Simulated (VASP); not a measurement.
# Sr8In4Pd7 (a cell with a defect) in VASP: notebook, part 2 of 2

VASP 6.6.1.

## Step 3: Single point, PBE

INCAR

```
PREC = Accurate ; ENCUT = 520
EDIFF = 1E-6 ; ISMEAR = 0
SIGMA = 0.1 ; LREAL = Auto
LASPH = True ; NELM = 100
ALGO = Fast ; ISIF = 2
LWAVE = False ; LCHARG = False
GGA = PE ; NBANDS = 116
```

KPOINTS

```
regular mesh
0
Gamma
  3 2 2
```

POSCAR

```
Sr8In4Pd7
1.0
    0.0000000000      5.9862280000      0.0000000000
   10.4022480000     -5.9862280000      0.0000000000
    1.9484850000      0.0000000000     -8.0051490000
Sr Pd In
8 7 4
Direct
    0.4926388483      0.3524941696      0.6499348107
    0.7887947453      0.1468876879      0.8527886239
    0.5073391871      0.1474325815      0.3560790686
    0.2052105529      0.3494472910      0.1470843328
    0.4969634753      0.8509879127      0.6502481091
    0.7867343706      0.6460232249      0.8521852623
    0.5150359328      0.6492875851      0.3554769561
    0.2133381140      0.8539388396      0.1487547577
    0.2719151742      0.1361478763      1.0002930614
    0.0024708126      0.3675671638      0.4981851056
    0.7224505280      0.3619376975      0.0032657731
    1.0006608285      0.1369493226      0.4978730565
    0.7242165534      0.8607415905      1.0053972762
    0.0051561904      0.8627775506      0.5057795926
    1.0049542891      0.6335347574      0.4941487035
    0.1382710077     -0.0032954344      0.7552154245
    0.8566459360     -0.0023220151      0.2521544571
    0.1426684658      0.5013905192      0.7530365768
    0.8580626950      0.5010148178      0.2438179477
```

Potentials or basis: VASP PAW PBE potentials, release 64 (Sr_sv, Pd, In_d).

Command:

```console
cat potpaw_PBE.64/Sr_sv/POTCAR potpaw_PBE.64/Pd/POTCAR potpaw_PBE.64/In_d/POTCAR > POTCAR
mpirun -np 1 vasp_std > vasp.out
```

OUTCAR:

```text
PREC = Accurate
   ENCUT = 520
   EDIFF = 1E-6
   ISMEAR = 0
   LREAL = Auto
   LASPH = True
   NELM = 100
   ISIF = 2
   GGA = PE

 ion  position               nearest neighbor table
   1  0.493  0.352  0.650-  10 3.20   9 3.21  15 3.21  11 3.22  10 3.26  12 3.27  18 3.56  18 3.57
                            19 3.58  16 3.60   6 3.81   7 3.82   2 3.82   3 3.82   2 3.83   4 4.43
   2  0.789  0.147  0.853-   9 3.19  13 3.23  12 3.24   9 3.26  10 3.26  11 3.27  17 3.54  16 3.55
                            16 3.56  18 3.58   4 3.79   1 3.82   8 3.82   5 3.83   1 3.83   3 4.43
   3  0.507  0.147  0.356-  12 3.18  14 3.20  11 3.22  12 3.23   9 3.25  10 3.25  16 3.54  17 3.57
                            19 3.57  17 3.58   4 3.81   1 3.82   8 3.83   4 3.84   5 3.84   2 4.43
   4  0.205  0.349  0.147-  11 3.18  12 3.20  10 3.23   9 3.23  11 3.24  18 3.50  19 3.55  17 3.56
                            19 3.57   2 3.79   3 3.81   3 3.84   6 3.85   7 3.90   1 4.43   1 4.49
   5  0.497  0.851  0.650-  14 3.19  12 3.22  13 3.23  14 3.23  15 3.29  17 3.51  16 3.53  18 3.53
                            16 3.58   6 3.80   7 3.80   2 3.83   3 3.84   6 3.85   8 4.46   8 4.47
   6  0.787  0.646  0.852-  14 3.19  11 3.21  13 3.27  15 3.29  19 3.47  18 3.53  18 3.53  16 3.54
                             5 3.80   1 3.81   5 3.85   4 3.85   8 3.86   7 4.40   7 4.47
   7  0.515  0.649  0.355-  15 3.16  13 3.19  10 3.20  15 3.23  14 3.24  17 3.52  18 3.54  19 3.54
                            19 3.63   5 3.80   8 3.80   1 3.82   8 3.86   4 3.90   6 4.40   6 4.47
   8  0.213  0.854  0.149-  13 3.19   9 3.19  15 3.21  13 3.24  14 3.24  16 3.48  17 3.54  17 3.54
                            19 3.57   7 3.80   2 3.82   3 3.83   6 3.86   7 3.86   5 4.46   5 4.47
   9  0.272  0.136  0.000-  11 2.71  16 2.75  17 2.78   2 3.19   8 3.19   1 3.21   4 3.23   3 3.25
                             2 3.26  13 3.29
  10  0.002  0.368  0.498-  12 2.76  19 2.78  18 2.78  15 3.18   7 3.20   1 3.20   4 3.23   3 3.25
                             2 3.26   1 3.26
  11  0.722  0.362  0.003-   9 2.71  19 2.72  18 2.79   4 3.18   6 3.21   1 3.22   3 3.22   4 3.24
                             2 3.27
  12  0.001  0.137  0.498-  17 2.75  10 2.76  16 2.82   3 3.18   4 3.20   5 3.22   3 3.23   2 3.24
                             1 3.27  14 3.29
  13  0.724  0.861  0.005-  17 2.74  16 2.76   7 3.19   8 3.19   5 3.23   2 3.23   8 3.24   6 3.27
                             9 3.29
  14  0.005  0.863  0.506-  16 2.74  15 2.77  17 2.80   6 3.19   5 3.19   3 3.20   5 3.23   8 3.24
                             7 3.24  12 3.29
  15  0.005  0.634  0.494-  19 2.74  18 2.77  14 2.77   7 3.16  10 3.18   8 3.21   1 3.21   7 3.23
                             6 3.29   5 3.29
  16  0.138  0.997  0.755-  14 2.74   9 2.75  13 2.76  12 2.82   8 3.48   5 3.53   3 3.54   6 3.54
                             2 3.55   2 3.56   5 3.58   1 3.60
  17  0.857  0.998  0.252-  13 2.74  12 2.75   9 2.78  14 2.80   5 3.51   7 3.52   8 3.54   2 3.54
                             8 3.54   4 3.56   3 3.57   3 3.58
  18  0.143  0.501  0.753-  15 2.77  10 2.78  11 2.79   4 3.50   6 3.53   5 3.53   6 3.53   7 3.54
                             1 3.56   1 3.57   2 3.58
  19  0.858  0.501  0.244-  11 2.72  15 2.74  10 2.78   6 3.47   7 3.54   4 3.55   4 3.57   8 3.57
                             3 3.57   1 3.58   7 3.63

  LATTYP: Found a simple monoclinic cell.
 ALAT       =     8.2388715433
 B/A-ratio  =     0.7265834852
 C/A-ratio  =     1.2625816467
 COS(beta)  =    -0.2364990144

  Lattice vectors:

 A1 = (   1.9484850000,   0.0000000000,  -8.0051490000)
 A2 = (   0.0000000000,  -5.9862280000,   0.0000000000)
 A3 = ( -10.4022480000,   0.0000000000,   0.0000000000)

Analysis of symmetry for initial positions (statically):
=====================================================================
 Subroutine PRICEL returns:
 Original cell was already a primitive cell.

 Routine SETGRP: Setting up the symmetry group for a
 simple monoclinic supercell.
[... 149 lines left out ...]
   PREC   = accura    normal or accurate (medium, high low for compatibility)
   ISTART =      0    job   : 0-new  1-cont  2-samecut
   ICHARG =      2    charge: 1-file 2-atom 10-const
   ISPIN  =      1    spin polarized calculation?
   LNONCOLLINEAR =      F non collinear calculations
   LSORBIT =      F    spin-orbit coupling
   LASPH  =      T    aspherical Exc in radial PAW
   ENCUT  =  520.0 eV  38.22 Ry    6.18 a.u.  11.13 22.32 15.32*2*pi/ulx,y,z
   NELM   =    100;   NELMIN=  2; NELMDL= -5     # of ELM steps
   EDIFF  = 0.1E-05   stopping-criterion for ELM
   LREAL  =      T    real-space projection
   EDIFFG = 0.1E-04   stopping-criterion for IOM
   NSW    =      0    number of steps for IOM
   IBRION =     -1    ionic relax: 0-MD 1-quasi-New 2-CG
   NFREE  =      0    steps in history (QN), initial steepest desc. (CG)
   ISIF   =      2    stress and relaxation
   ISYM   =      2    0-nonsym 1-usesym 2-fastsym
   POTIM  = 0.5000    time-step for ionic-motion
   TEBEG  =    0.0;   TEEND  =   0.0 temperature during run
   PSTRESS=    0.0 pullay stress
   NELECT =     202.0000    total number of electrons
   NUPDOWN=      -1.0000    fix difference up-down
   EMIN   =  10.00;   EMAX   =-10.00  energy-range for DOS
   EFERMI =   0.00;   METHOD = LEGACY
   ISMEAR =     0;   SIGMA  =   0.10  broadening in eV -4-tet -1-fermi 0-gaus
   EFERMI_NEDOS =   21; number of points for ismear=-14 and -15
   IALGO  =     68    algorithm
   IMIX   =      4    mixing-type and parameters
     AMIX     =   0.40;   BMIX     =  1.00
     AMIX_MAG =   1.60;   BMIX_MAG =  1.00
  volume/ion in A,a.u.               =      26.24       177.05
  Fermi-wavevector in a.u.,A,eV,Ry     =   1.211459  2.289325 19.968353  1.467633
  Thomas-Fermi vector in A             =   2.346974
   LORBIT       =      0    0 simple, 1 ext, 2 COOP (PROOUT), +10 PAW based schemes
   GGA     = PE    functional components
   LHFCALC =     F    Hartree Fock is set to
   AEXX    =    0.0000 exact exchange contribution
   IVDW    =     0    specifies the selected vdW correction
   LEPSILON=     F    determine dielectric tensor
   LRPA    =     F    only Hartree local field effects (RPA)
 non-spin polarized calculation
 RMM-DIIS sequential band-by-band and
 Gauss-broadening in eV      SIGMA  =   0.10
  energy-cutoff  :      520.00
  volume of cell :      498.48
 maximum number of plane-waves:     13443
 NGX is ok and might be reduce to    48
   NGX = 23   NGY = 45   NGZ = 31

 number of electron     201.9999993 magnetization

 Free energy of the ion-electron system (eV)
  ---------------------------------------------------
  ext. energy  EPLUGINS =         0.00000000
  ---------------------------------------------------
  free energy    TOTEN  =       -71.04990797 eV

  energy without entropy =      -70.99075998  energy(sigma->0) =      -71.02033398

 E-fermi :   5.2469     XC(G=0):  -9.9209

 val. band max:        5.2331760181   @ k =   0.0000   0.0000   0.0000
 cond. band min:       5.2479676711   @ k =   0.0000   0.0000   0.5000
 fundamental gap:      0.0147916530
 Fermi energy:         5.2469118326

 k-point     1 :       0.0000    0.0000    0.0000
  band No.  band energies     occupation
      1     -30.3682      2.00000
      2     -30.2542      2.00000
      3     -30.2405      2.00000
      4     -30.2176      2.00000
      5     -30.1844      2.00000
      6     -30.1451      2.00000
[... 917 lines left out ...]
    112       7.0337      0.00000
    113       7.1965      0.00000
 [bands above 113 left out]

------------------------ aborting loop because EDIFF is reached ----------------------------------------

  FORCE on cell =-STRESS in cart. coord.  units (eV):
  Direction    XX          YY          ZZ          XY          YZ          ZX
  --------------------------------------------------------------------------------------
  -------------------------------------------------------------------------------------
  Total        9.6745931      8.0172158      8.8030482      1.8034512      0.0696698     -0.8373400
  in kB       31.0952043     25.7682115     28.2939633      5.7964902      0.2239263     -2.6913028
  external PRESSURE =      28.3857930 kB  Pullay stress =       0.0000000 kB

 VOLUME and BASIS-vectors are now :
 -----------------------------------------------------------------------------
  energy-cutoff  :      520.00
  volume of cell :      498.48
      direct lattice vectors                 reciprocal lattice vectors
     0.000000000  5.986228000  0.000000000     0.096133067  0.167050102  0.023399169
    10.402248000 -5.986228000  0.000000000     0.096133067  0.000000000  0.023399169
     1.948485000  0.000000000 -8.005149000     0.000000000  0.000000000 -0.124919599

 POSITION                                       TOTAL-FORCE (eV/Angst)
 -----------------------------------------------------------------------------------
      4.93312      0.83894     -5.20282        -0.005574     -0.014092      0.006634
      3.18961      3.84260     -6.82670        -0.003826     -0.001649      0.007375
      2.22745      2.15448     -2.85047         0.001634      0.003878     -0.007235
      3.92163     -0.86343     -1.17743         0.007884      0.005518      0.002471
     10.11919     -2.11927     -5.20533        -0.004535     -0.003140     -0.001540
      8.38056      0.84233     -6.82187         0.001132     -0.002171     -0.003037
[... 11 lines left out ...]
      6.68287     -2.14739     -6.02817         0.010086      0.001594      0.005194
      5.68676      2.13737     -1.95180        -0.004725     -0.004725      0.001181
 -----------------------------------------------------------------------------------
    total drift:                               -0.012568     -0.003758      0.017396

  FREE ENERGIE OF THE ION-ELECTRON SYSTEM (eV)
  ---------------------------------------------------
  free  energy   TOTEN  =       -71.0499079734 eV

  energy  without entropy=      -70.9907599773  energy(sigma->0) =      -71.02033398
```

It took 27 min on 1 thread of AMD EPYC 9R14 (Zen 4), shared host; peak memory 0.76 GiB.

Results:

| Quantity | Value |
| --- | --- |
| Free energy | -71.0499 eV |
| Pressure | 2.8 GPa |
| Largest force | 0.023 eV/Å |
| Band gap on the k mesh | none (metal or under the smearing width) |

Forces in eV/Å, atoms in the order of the input:
```
Sr  -0.006 -0.014  0.007
Sr  -0.004 -0.002  0.007
Sr   0.002  0.004 -0.007
Sr   0.008  0.006  0.002
Sr  -0.005 -0.003 -0.002
Sr   0.001 -0.002 -0.003
Sr   0.004  0.010  0.005
Sr  -0.013  0.001 -0.002
Pd   0.000  0.016  0.007
Pd  -0.009  0.010 -0.005
Pd  -0.001 -0.018 -0.014
Pd   0.006 -0.005 -0.007
Pd   0.011 -0.009 -0.005
Pd  -0.012 -0.002 -0.004
Pd   0.022  0.005 -0.003
In  -0.009  0.011  0.011
In  -0.001 -0.003  0.007
In   0.010  0.002  0.005
In  -0.005 -0.005  0.001
```

Levels at points of the mesh, in eV from the Fermi level:
| k point | band 97 | band 98 | band 99 | band 100 | band 101 | band 102 | band 103 | band 104 | band 105 | band 106 |
| --- | --- | --- | --- | --- | --- | --- | --- | --- | --- | --- |
| (0.00, 0.00, 0.00) | -0.44 | -0.42 | -0.33 | -0.09 | -0.01 | 0.14 | 0.39 | 0.61 | 0.73 | 0.79 |
| (0.00, 0.50, 0.00) | -0.66 | -0.62 | -0.52 | -0.29 | -0.17 | 0.35 | 0.51 | 0.60 | 0.73 | 1.02 |
| (0.00, 0.00, 0.50) | -0.61 | -0.24 | -0.04 | 0.00 | 0.06 | 0.09 | 0.15 | 0.22 | 0.24 | 0.65 |
| (0.00, 0.50, 0.50) | -0.76 | -0.71 | -0.46 | -0.11 | -0.02 | 0.04 | 0.21 | 0.37 | 0.49 | 0.69 |

Caveat: the k mesh is coarse (spacing up to 0.41 Å⁻¹), so the values aren't converged.
